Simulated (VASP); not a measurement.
# Ta2O5 (C2/c) in VASP: a series of runs

Runs on Ta2O5. Level: r2SCAN. Tasks: single point.

Program: VASP 6.6.1. These are calculated values, not measurements. Logs are shortened: lines on timing, memory, paths and dates and some standing lists are left out, and cuts for length are marked.

**1. The cell of the first run**

It takes space group C2/c (No. 15, monoclinic). Conventional cell: a = 12.738 Å, b = 4.818 Å, c = 5.483 Å, α = 90.00°, β = 104.85°, γ = 90.00°. Within 2.4 Å of Ta (site symmetry 1) lie 6 O at 1.84 to 2.14 Å. O (site symmetry 2) has 2 Ta at 1.91 Å within 2.5 Å. Within 2.4 Å of O (site symmetry 1) lie 2 Ta at 1.84 to 1.98 Å. O (site symmetry 1) has 3 Ta at 1.98 to 2.14 Å and 3 O at 2.64 to 2.70 Å within 2.7 Å.

**2. Single point, r2SCAN (11.62 Å³/atom)**

File POSCAR:

```
Ta2O5
1.0
    6.3690738816     -2.4087876821     -0.0290348280
    6.3690738816      2.4087876821     -0.0290348280
   -1.3811167496      0.0000000000      5.3063693397
Ta O
4 10
Direct
    0.8938159863      0.3844031051      0.2604279218
    0.6155968949      0.1061840137      0.2395720782
    0.1061840137      0.6155968949      0.7395720782
    0.3844031051      0.8938159863      0.7604279218
    0.9073191655      0.0926808345      0.2500000000
    0.0926808345      0.9073191655      0.7500000000
    0.3327556150      0.4521836158      1.0370536567
    0.5478163842      0.6672443850      0.4629463433
    0.6672443850      0.5478163842     -0.0370536567
    0.4521836158      0.3327556150      0.5370536567
    0.8683644668      0.7207524001      0.3722986553
    0.2792475999      0.1316355332      0.1277013447
    0.1316355332      0.2792475999      0.6277013447
    0.7207524001      0.8683644668      0.8722986553
```

File INCAR.step1:

```
SYSTEM = Ta2O5
ALGO = Normal
EDIFF = 1E-4
ENCUT = 520
GGA = PE
ISMEAR = 0
LASPH = .True.
LCHARG = .False.
LREAL = .False.
LWAVE = .True.
NBANDS = 65
NELM = 100
PREC = Accurate
SIGMA = 0.02
```

File INCAR.step2:

```
SYSTEM = Ta2O5
ALGO = Normal
EDIFF = 1E-6
ENCUT = 520
ISIF = 2
ISMEAR = 0
ISTART = 1
LASPH = .True.
LCHARG = .True.
LELF = .True.
LMIXTAU = .True.
LREAL = .False.
LVHAR = .True.
LWAVE = .False.
METAGGA = R2SCAN
NBANDS = 65
NELM = 100
PREC = Accurate
SIGMA = 0.02
```

File KPOINTS:

```
k-points
0
Gamma
  6 6 4
  0 0 0
```

Potentials or basis: VASP PAW PBE potentials, release 64 (Ta_pv, O).

Started as:

```console
> cat potpaw_PBE.64/Ta_pv/POTCAR potpaw_PBE.64/O/POTCAR > POTCAR
> cp INCAR.step1 INCAR
> mpirun -np 1 vasp_std > vasp.out
> cp INCAR.step2 INCAR
> mpirun -np 1 vasp_std > vasp.out
```

OUTCAR:

```text
SYSTEM = Ta2O5
   EDIFF = 1E-6
   ENCUT = 520
   ISIF = 2
   ISMEAR = 0
   ISTART = 1
   LASPH = .True.
   LREAL = .False.
   METAGGA = R2SCAN
   NELM = 100
   PREC = Accurate

 ion  position               nearest neighbor table
   1  0.894  0.384  0.260-   9 1.84   5 1.91   8 1.98  12 1.98  11 2.11  13 2.14   3 3.33   2 3.52

   2  0.616  0.106  0.240-  10 1.84   5 1.91   7 1.98  11 1.98  12 2.11  14 2.14   4 3.33   1 3.52

   3  0.106  0.616  0.740-   7 1.84   6 1.91  10 1.98  14 1.98  13 2.11  11 2.14   1 3.33   4 3.52

   4  0.384  0.894  0.760-   8 1.84   6 1.91   9 1.98  13 1.98  14 2.11  12 2.14   2 3.33   3 3.52

   5  0.907  0.093  0.250-   1 1.91   2 1.91
   6  0.093  0.907  0.750-   3 1.91   4 1.91
   7  0.333  0.452  0.037-   3 1.84   2 1.98
   8  0.548  0.667  0.463-   4 1.84   1 1.98
   9  0.667  0.548  0.963-   1 1.84   4 1.98
  10  0.452  0.333  0.537-   2 1.84   3 1.98
  11  0.868  0.721  0.372-   2 1.98   1 2.11   3 2.14
  12  0.279  0.132  0.128-   1 1.98   2 2.11   4 2.14
  13  0.132  0.279  0.628-   4 1.98   3 2.11   1 2.14
  14  0.721  0.868  0.872-   3 1.98   4 2.11   2 2.14

  LATTYP: Found a base centered monoclinic cell.
 ALAT       =    12.7382801242
 B/A-ratio  =     0.3781966888
 C/A-ratio  =     0.4304474020
 COS(beta)  =    -0.2562924497

  Lattice vectors:

 A1 = (   6.3690738816,  -2.4087876821,  -0.0290348280)
 A2 = (   6.3690738816,   2.4087876821,  -0.0290348280)
 A3 = (  -1.3811167496,   0.0000000000,   5.3063693397)

Analysis of symmetry for initial positions (statically):
=====================================================================
 Subroutine PRICEL returns:
 Original cell was already a primitive cell.

 Routine SETGRP: Setting up the symmetry group for a
 base centered monoclinic supercell.

 Subroutine GETGRP returns: Found  4 space group operations
 (whereof  2 operations were pure point group operations)
 out of a pool of  4 trial point group operations.

The static configuration has the point symmetry S_2 .
 The point group associated with its full space group is C_2h.

Analysis of symmetry for dynamics (positions and initial velocities):
=====================================================================
 Subroutine PRICEL returns:
 Original cell was already a primitive cell.

 Routine SETGRP: Setting up the symmetry group for a
[... 144 lines left out ...]
   EMIN   =  10.00;   EMAX   =-10.00  energy-range for DOS
   EFERMI =   0.00;   METHOD = LEGACY
   ISMEAR =     0;   SIGMA  =   0.02  broadening in eV -4-tet -1-fermi 0-gaus
   EFERMI_NEDOS =   21; number of points for ismear=-14 and -15
   IALGO  =     38    algorithm
   IMIX   =      4    mixing-type and parameters
     AMIX     =   0.40;   BMIX     =  1.00
     AMIX_MAG =   1.60;   BMIX_MAG =  1.00
  volume/ion in A,a.u.               =      11.62        78.39
  Fermi-wavevector in a.u.,A,eV,Ry     =   1.410448  2.665360 27.066931  1.989363
  Thomas-Fermi vector in A             =   2.532401
   LORBIT       =      0    0 simple, 1 ext, 2 COOP (PROOUT), +10 PAW based schemes
   METAGGA = R2SCAN    functional components
   LHFCALC =     F    Hartree Fock is set to
   AEXX    =    0.0000 exact exchange contribution
   IVDW    =     0    specifies the selected vdW correction
   LEPSILON=     F    determine dielectric tensor
   LRPA    =     F    only Hartree local field effects (RPA)
 non-spin polarized calculation
 Gauss-broadening in eV      SIGMA  =   0.02
  energy-cutoff  :      520.00
  volume of cell :      162.62
 maximum number of plane-waves:      4398
 NGX is ok and might be reduce to    54
   NGX = 25   NGY = 25   NGZ = 21

 number of electron     104.0000005 magnetization

 Free energy of the ion-electron system (eV)
  ---------------------------------------------------
  ext. energy  EPLUGINS =         0.00000000
  ---------------------------------------------------
  free energy    TOTEN  =      -297.16728174 eV

  energy without entropy =     -297.16728174  energy(sigma->0) =     -297.16728174

 E-fermi :   1.7174     XC(G=0): -11.8939

 val. band max:        1.6291136906   @ k =   0.0000   0.0000   0.0000
 cond. band min:       5.3956029954   @ k =  -0.3333   0.1667  -0.0000
 fundamental gap:      3.7664893049
 Fermi energy:         1.7174289709

 k-point     1 :       0.0000    0.0000    0.0000
  band No.  band energies     occupation
      1     -33.5802      2.00000
      2     -33.5799      2.00000
      3     -33.5355      2.00000
      4     -33.5078      2.00000
      5     -33.4660      2.00000
      6     -33.4391      2.00000
[... 1597 lines left out ...]
     63       8.2903      0.00000
     64       8.4232      0.00000

 [... further k-points ...]

 [bands above 64 left out]

------------------------ aborting loop because EDIFF is reached ----------------------------------------

  FORCE on cell =-STRESS in cart. coord.  units (eV):
  Direction    XX          YY          ZZ          XY          YZ          ZX
  --------------------------------------------------------------------------------------
  -------------------------------------------------------------------------------------
  Total        5.7854130      5.7568021      6.1000012      0.0000000      0.0000000     -0.0214753
  in kB       56.9978237     56.7159503     60.0971438      0.0000000      0.0000000     -0.2115746
  external PRESSURE =      57.9369726 kB  Pullay stress =       0.0000000 kB

 VOLUME and BASIS-vectors are now :
 -----------------------------------------------------------------------------
  energy-cutoff  :      520.00
  volume of cell :      162.62
      direct lattice vectors                 reciprocal lattice vectors
     6.369073882 -2.408787682 -0.029034828     0.078597607 -0.207573297  0.020457014
     6.369073882  2.408787682 -0.029034828     0.078597607  0.207573297  0.020457014
    -1.381116750  0.000000000  5.306369340     0.000860124  0.000000000  0.188676639

 POSITION                                       TOTAL-FORCE (eV/Angst)
 -----------------------------------------------------------------------------------
      7.78139     -1.22707      1.34481         0.067259     -0.053355      0.099569
      4.26620     -1.22707      1.25030        -0.067259     -0.053355     -0.099569
      3.57564      1.22707      3.90349        -0.067259      0.053355     -0.099569
      7.09083      1.22707      3.99800         0.067259      0.053355      0.099569
      6.02379     -1.96229      1.29756        -0.000000     -0.103148     -0.000000
      5.33324      1.96229      3.95074        -0.000000      0.103148     -0.000000
      4.94816      0.28768      0.17383         0.031829     -0.039857      0.128623
      7.09943      0.28768      2.42129        -0.031829     -0.039857     -0.128623
      6.40887     -0.28768      5.07447        -0.031829      0.039857     -0.128623
      4.25760     -0.28768      2.82701         0.031829      0.039857      0.128623
      9.60701     -0.35557      1.92941        -0.013650     -0.034934      0.001300
      2.44057     -0.35557      0.66570         0.013650     -0.034934     -0.001300
      1.75002      0.35557      3.31889         0.013650      0.034934     -0.001300
      8.91646      0.35557      4.58260        -0.013650      0.034934      0.001300
 -----------------------------------------------------------------------------------
    total drift:                               -0.000000      0.000000     -0.000000

  FREE ENERGIE OF THE ION-ELECTRON SYSTEM (eV)
  ---------------------------------------------------
  free  energy   TOTEN  =      -297.1672817355 eV

  energy  without entropy=     -297.1672817355  energy(sigma->0) =     -297.16728174
```

OUTCAR.step1:

```text
SYSTEM = Ta2O5
   EDIFF = 1E-4
   ENCUT = 520
   GGA = PE
   ISMEAR = 0
[... 1888 lines left out ...]
      9.60701     -0.35557      1.92941        -0.018484     -0.071434     -0.022121
      2.44057     -0.35557      0.66570         0.018484     -0.071434      0.022121
      1.75002      0.35557      3.31889         0.018484      0.071434      0.022121
      8.91646      0.35557      4.58260        -0.018484      0.071434     -0.022121
 -----------------------------------------------------------------------------------
    total drift:                               -0.000000      0.000000     -0.000000

  FREE ENERGIE OF THE ION-ELECTRON SYSTEM (eV)
  ---------------------------------------------------
  free  energy   TOTEN  =      -136.2030031649 eV

  energy  without entropy=     -136.2030031649  energy(sigma->0) =     -136.20300316
```

It took 47 min on 1 thread of Oxide Virtual Turin-like, shared host; peak memory 0.57 GiB.

What came out:

- Free energy: -297.1673 eV
- Pressure: 5.8 GPa
- Largest force: 0.138 eV/Å
- Band gap on the k mesh: 3.77 eV (least direct gap 3.94 eV)

Forces on the atoms (eV/Å):
```
Ta   0.067 -0.053  0.100
Ta  -0.067 -0.053 -0.100
Ta  -0.067  0.053 -0.100
Ta   0.067  0.053  0.100
O    0.000 -0.103  0.000
O    0.000  0.103  0.000
O    0.032 -0.040  0.129
O   -0.032 -0.040 -0.129
O   -0.032  0.040 -0.129
O    0.032  0.040  0.129
O   -0.014 -0.035  0.001
O    0.014 -0.035 -0.001
O    0.014  0.035 -0.001
O   -0.014  0.035  0.001
```

Caveat: the cell stands under pressure; the PAW data sets were made with another functional, which shifts forces and pressure a little; spin-orbit coupling is left out, which moves the levels of the heavy elements. A k mesh can miss the band edges.

(Continued in part 2 of 2.)
